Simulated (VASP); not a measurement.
# CaSe (P1) in VASP: single point with PBE

Aim: the single point of CaSe with PBE.

All numbers are computed with VASP 6.6.1; they aren't measurements. Logs are shortened: lines on timing, memory, paths and dates and some standing lists are left out, and cuts for length are marked.

### Step 1. The cell of the first run

The typed cell holds 2 atoms: a = 4.201 Å, b = 4.201 Å, c = 4.201 Å, α = 60.00°, β = 60.00°, γ = 60.00°.

### Step 2. Single point, PBE

Input file INCAR:

```
SYSTEM = CaSe
PREC = Accurate
ENCUT = 520
EDIFF = 1E-6
ISMEAR = 0
SIGMA = 0.01
LREAL = .False.
LASPH = .True.
NELM = 100
ALGO = Normal
ISIF = 2
LWAVE = .False.
LCHARG = .False.
GGA = PE
NBANDS = 15
```

Input file KPOINTS:

```
Automatic mesh
0
Gamma
  4 4 4
  0 0 0
```

Input file POSCAR:

```
CaSe
1.0
    0.0000000000      2.9702381052      2.9702381052
    2.9702381052      0.0000000000      2.9702381052
    2.9702381052      2.9702381052      0.0000000000
Ca Se
1 1
Direct
    0.0908692125     -0.0062328540     -0.0461068621
    0.5134121073      0.3976945469      0.5843141425
```

Potentials or basis: VASP PAW PBE potentials, release 64 (Ca_sv, Se).

On the command line:

```console
$ cat potpaw_PBE.64/Ca_sv/POTCAR potpaw_PBE.64/Se/POTCAR > POTCAR
$ mpirun -np 1 vasp_std > vasp.out
```

OUTCAR:

```text
SYSTEM = CaSe
   PREC = Accurate
   ENCUT = 520
   EDIFF = 1E-6
   ISMEAR = 0
   LREAL = .False.
   LASPH = .True.
   NELM = 100
   ISIF = 2
   GGA = PE

 ion  position               nearest neighbor table
   1  0.091  0.994  0.954-   2 2.46   2 2.86   2 2.92
   2  0.513  0.398  0.584-   1 2.46   1 2.86   1 2.92

  LATTYP: Found a face centered cubic cell.
 ALAT       =     5.9404762104

  Lattice vectors:

 A1 = (   0.0000000000,   2.9702381052,   2.9702381052)
 A2 = (   2.9702381052,   0.0000000000,   2.9702381052)
 A3 = (   2.9702381052,   2.9702381052,   0.0000000000)

Analysis of symmetry for initial positions (statically):
=====================================================================
 Subroutine PRICEL returns:
 Original cell was already a primitive cell.

 Routine SETGRP: Setting up the symmetry group for a
 face centered cubic supercell.

 Subroutine GETGRP returns: Found  1 space group operations
 (whereof  1 operations were pure point group operations)
 out of a pool of 48 trial point group operations.

The static configuration has the point symmetry C_1 .

Analysis of symmetry for dynamics (positions and initial velocities):
=====================================================================
 Subroutine PRICEL returns:
 Original cell was already a primitive cell.

 Routine SETGRP: Setting up the symmetry group for a
 face centered cubic supercell.

 Subroutine GETGRP returns: Found  1 space group operations
 (whereof  1 operations were pure point group operations)
 out of a pool of 48 trial point group operations.

The dynamic configuration has the point symmetry C_1 .

 Subroutine INISYM returns: Found  1 space group operations
 (whereof  1 operations are pure point group operations),
 and found     1 'primitive' translations

----------------------------------------------------------------------------------------

                                     Primitive cell

  volume of cell :      52.4087

  direct lattice vectors                    reciprocal lattice vectors
     0.000000000  2.970238105  2.970238105    -0.168336673  0.168336673  0.168336673
     2.970238105  0.000000000  2.970238105     0.168336673 -0.168336673  0.168336673
     2.970238105  2.970238105  0.000000000     0.168336673  0.168336673 -0.168336673

  length of vectors
     4.200551012  4.200551012  4.200551012     0.291567670  0.291567670  0.291567670

  position of ions in fractional coordinates (direct lattice)
     0.090869213  0.993767146  0.953893138
     0.513412107  0.397694547  0.584314142

  ion indices of the primitive-cell ions
   primitive index   ion index
                 1           1
                 2           2

----------------------------------------------------------------------------------------

 KPOINTS: Automatic mesh

Automatic generation of k-mesh.
 Grid dimensions read from file:
 generate k-points for:    4    4    4

 Generating k-lattice:

  Cartesian coordinates                     Fractional coordinates (reciprocal lattice)
    -0.042084168  0.042084168  0.042084168     0.250000000  0.000000000  0.000000000
     0.042084168 -0.042084168  0.042084168     0.000000000  0.250000000  0.000000000
     0.042084168  0.042084168 -0.042084168     0.000000000  0.000000000  0.250000000

  Length of vectors
     0.072891918  0.072891918  0.072891918

  Shift w.r.t. Gamma in fractional coordinates (k-lattice)
     0.000000000  0.000000000  0.000000000

 Subroutine IBZKPT returns following result:
 ===========================================

 Found     36 irreducible k-points:

 Following reciprocal coordinates:
            Coordinates               Weight
  0.000000  0.000000  0.000000      1.000000
  0.250000  0.000000  0.000000      2.000000
  0.000000  0.250000  0.000000      2.000000
  0.000000  0.000000  0.250000      2.000000
  0.250000  0.250000  0.250000      2.000000
  0.500000  0.000000  0.000000      1.000000
[... 16 lines left out ...]
  0.250000  0.500000  0.500000      2.000000
  0.500000  0.000000  0.250000      2.000000
 [... further k-points ...]
   k-points           NKPTS =     36   k-points in BZ     NKDIM =     36   number of bands    NBANDS=     15
   number of dos      NEDOS =    301   number of ions     NIONS =      2
   total plane-waves  NPLWV =  32768
   dimension x,y,z NGX =    32 NGY =   32 NGZ =   32
   dimension x,y,z NGXF=    64 NGYF=   64 NGZF=   64
   ions per type =               1   1
   NGX,Y,Z   is equivalent  to a cutoff of  12.66, 12.66, 12.66 a.u.
   NGXF,Y,Z  is equivalent  to a cutoff of  25.33, 25.33, 25.33 a.u.
 SYSTEM =  CaSe
   PREC   = accura    normal or accurate (medium, high low for compatibility)
   ISTART =      0    job   : 0-new  1-cont  2-samecut
   ICHARG =      2    charge: 1-file 2-atom 10-const
   ISPIN  =      1    spin polarized calculation?
   LNONCOLLINEAR =      F non collinear calculations
   LSORBIT =      F    spin-orbit coupling
   LASPH  =      T    aspherical Exc in radial PAW
   ENCUT  =  520.0 eV  38.22 Ry    6.18 a.u.   7.81  7.81  7.81*2*pi/ulx,y,z
   NELM   =    100;   NELMIN=  2; NELMDL= -5     # of ELM steps
   EDIFF  = 0.1E-05   stopping-criterion for ELM
   LREAL  =      F    real-space projection
   EDIFFG = 0.1E-04   stopping-criterion for IOM
   NSW    =      0    number of steps for IOM
   IBRION =     -1    ionic relax: 0-MD 1-quasi-New 2-CG
   NFREE  =      0    steps in history (QN), initial steepest desc. (CG)
   ISIF   =      2    stress and relaxation
   ISYM   =      2    0-nonsym 1-usesym 2-fastsym
   POTIM  = 0.5000    time-step for ionic-motion
   TEBEG  =    0.0;   TEEND  =   0.0 temperature during run
   PSTRESS=    0.0 pullay stress
   NELECT =      16.0000    total number of electrons
   NUPDOWN=      -1.0000    fix difference up-down
   EMIN   =  10.00;   EMAX   =-10.00  energy-range for DOS
   EFERMI =   0.00;   METHOD = LEGACY
   ISMEAR =     0;   SIGMA  =   0.01  broadening in eV -4-tet -1-fermi 0-gaus
   EFERMI_NEDOS =   21; number of points for ismear=-14 and -15
   IALGO  =     38    algorithm
   IMIX   =      4    mixing-type and parameters
     AMIX     =   0.40;   BMIX     =  1.00
     AMIX_MAG =   1.60;   BMIX_MAG =  1.00
  volume/ion in A,a.u.               =      26.20       176.84
  Fermi-wavevector in a.u.,A,eV,Ry     =   1.102335  2.083111 16.533014  1.215142
  Thomas-Fermi vector in A             =   2.238776
   LORBIT       =      0    0 simple, 1 ext, 2 COOP (PROOUT), +10 PAW based schemes
   GGA     = PE    functional components
   LHFCALC =     F    Hartree Fock is set to
   AEXX    =    0.0000 exact exchange contribution
   IVDW    =     0    specifies the selected vdW correction
   LEPSILON=     F    determine dielectric tensor
   LRPA    =     F    only Hartree local field effects (RPA)
 non-spin polarized calculation
 Gauss-broadening in eV      SIGMA  =   0.01
  energy-cutoff  :      520.00
  volume of cell :       52.41
 maximum number of plane-waves:      1424
   NGX = 15   NGY = 15   NGZ = 15

 number of electron      16.0000001 magnetization

 Free energy of the ion-electron system (eV)
  ---------------------------------------------------
  ext. energy  EPLUGINS =         0.00000000
  ---------------------------------------------------
  free energy    TOTEN  =        -8.87028212 eV

  energy without entropy =       -8.87028212  energy(sigma->0) =       -8.87028212

 E-fermi :   2.1024     XC(G=0):  -9.0361

 val. band max:        1.9418636507   @ k =   0.0000   0.0000   0.0000
 cond. band min:       4.5727351417   @ k =   0.5000   0.5000   0.0000
 fundamental gap:      2.6308714910
 Fermi energy:         2.1023857897

 k-point     1 :       0.0000    0.0000    0.0000
  band No.  band energies     occupation
      1     -37.2443      2.00000
      2     -18.3518      2.00000
      3     -18.2536      2.00000
      4     -18.2495      2.00000
      5      -9.4233      2.00000
      6       1.8596      2.00000
      7       1.8926      2.00000
      8       1.9419      2.00000
      9       5.5024      0.00000
     10       6.1751      0.00000
     11       6.5782      0.00000
     12       6.9133      0.00000
     13       7.0380      0.00000
     14       7.8104      0.00000
     15      11.2976      0.00000

 k-point     2 :       0.2500    0.0000    0.0000
  band No.  band energies     occupation
      1     -37.2407      2.00000
      2     -18.3907      2.00000
      3     -18.2793      2.00000
      4     -18.2584      2.00000
      5      -9.1132      2.00000
      6       0.2238      2.00000
      7       1.5209      2.00000
      8       1.7112      2.00000
      9       5.8063      0.00000
     10       6.6360      0.00000
     11       6.7288      0.00000
     12       7.9265      0.00000
     13       8.6017      0.00000
     14       9.0799      0.00000
     15      11.7342      0.00000

 k-point     3 :       0.0000    0.2500    0.0000
  band No.  band energies     occupation
      1     -37.2408      2.00000
      2     -18.3888      2.00000
      3     -18.2783      2.00000
      4     -18.2584      2.00000
      5      -9.1182      2.00000
      6       0.2280      2.00000
      7       1.4883      2.00000
      8       1.6695      2.00000
      9       5.8751      0.00000
     10       6.6566      0.00000
     11       6.7528      0.00000
     12       7.9969      0.00000
     13       8.6011      0.00000
     14       9.0542      0.00000
     15      11.6062      0.00000
[... 343 lines left out ...]
 k-point    23 :       0.2500    0.5000    0.5000
  band No.  band energies     occupation
      1     -37.2360      2.00000
      2     -18.4176      2.00000
      3     -18.3131      2.00000
      4     -18.2810      2.00000
      5      -8.8039      2.00000
      6      -0.2807      2.00000
      7       0.7362      2.00000
      8       1.3884      2.00000
      9       5.5739      0.00000
     10       7.5438      0.00000
     11       8.0356      0.00000
     12       8.2460      0.00000
     13       8.6764      0.00000
     14       9.2597      0.00000
     15      10.7962      0.00000

 k-point    24 :       0.5000    0.0000    0.2500
  band No.  band energies     occupation
      1     -37.2361      2.00000
      2     -18.4162      2.00000
      3     -18.3140      2.00000
      4     -18.2786      2.00000
      5      -8.8082      2.00000
      6      -0.2721      2.00000
      7       0.7343      2.00000
      8       1.2801      2.00000
      9       5.9440      0.00000
     10       7.4943      0.00000
     11       7.7904      0.00000
     12       8.1787      0.00000
     13       8.6050      0.00000
     14       9.4012      0.00000
     15      10.9826      0.00000

 [... further k-points ...]
[... 5 lines left out ...]
  --------------------------------------------------------------------------------------
  -------------------------------------------------------------------------------------
  Total        0.0679198      0.3325837      6.0139663     -0.0484428      0.5584671      0.3542782
  in kB        2.0763620     10.1673504    183.8517548     -1.4809346     17.0727852     10.8305668
  external PRESSURE =      65.3651557 kB  Pullay stress =       0.0000000 kB

 VOLUME and BASIS-vectors are now :
 -----------------------------------------------------------------------------
  energy-cutoff  :      520.00
  volume of cell :       52.41
      direct lattice vectors                 reciprocal lattice vectors
     0.000000000  2.970238105  2.970238105    -0.168336673  0.168336673  0.168336673
     2.970238105  0.000000000  2.970238105     0.168336673 -0.168336673  0.168336673
     2.970238105  2.970238105  0.000000000     0.168336673  0.168336673 -0.168336673

 POSITION                                       TOTAL-FORCE (eV/Angst)
 -----------------------------------------------------------------------------------
      5.78501      3.10319      3.22163         0.143065      0.248224     -2.885071
      2.91680      3.26051      2.70620        -0.143065     -0.248224      2.885071
 -----------------------------------------------------------------------------------
    total drift:                               -0.000021     -0.000056      0.000091

  FREE ENERGIE OF THE ION-ELECTRON SYSTEM (eV)
  ---------------------------------------------------
  free  energy   TOTEN  =        -8.8702821229 eV

  energy  without entropy=       -8.8702821229  energy(sigma->0) =       -8.87028212
```

It took 18 s on 1 thread of Intel Xeon Platinum 8259CL at 2.50GHz (Skylake/Cascade Lake), shared host; peak memory 0.19 GiB.

Results:

| Quantity | Value |
| --- | --- |
| Free energy | -8.8703 eV |
| Pressure | 6.5 GPa |
| Largest force | 2.899 eV/Å |
| Band gap on the k mesh | 2.63 eV (least direct gap 3.18 eV) |

Forces on the atoms (eV/Å):
```
Ca   0.143  0.248 -2.885
Se  -0.143 -0.248  2.885
```

Stress tensor (GPa, compression positive):
```
 0.21 -0.15  1.08
-0.15  1.02  1.71
 1.08  1.71 18.39
```

Caveat: the k points lie up to 0.46 Å⁻¹ apart, so energies, pressures and gaps hold an error of the mesh; forces of over 1 eV/Å act on the atoms, so gaps and moduli don't describe the material at rest. A k mesh can miss the band edges.
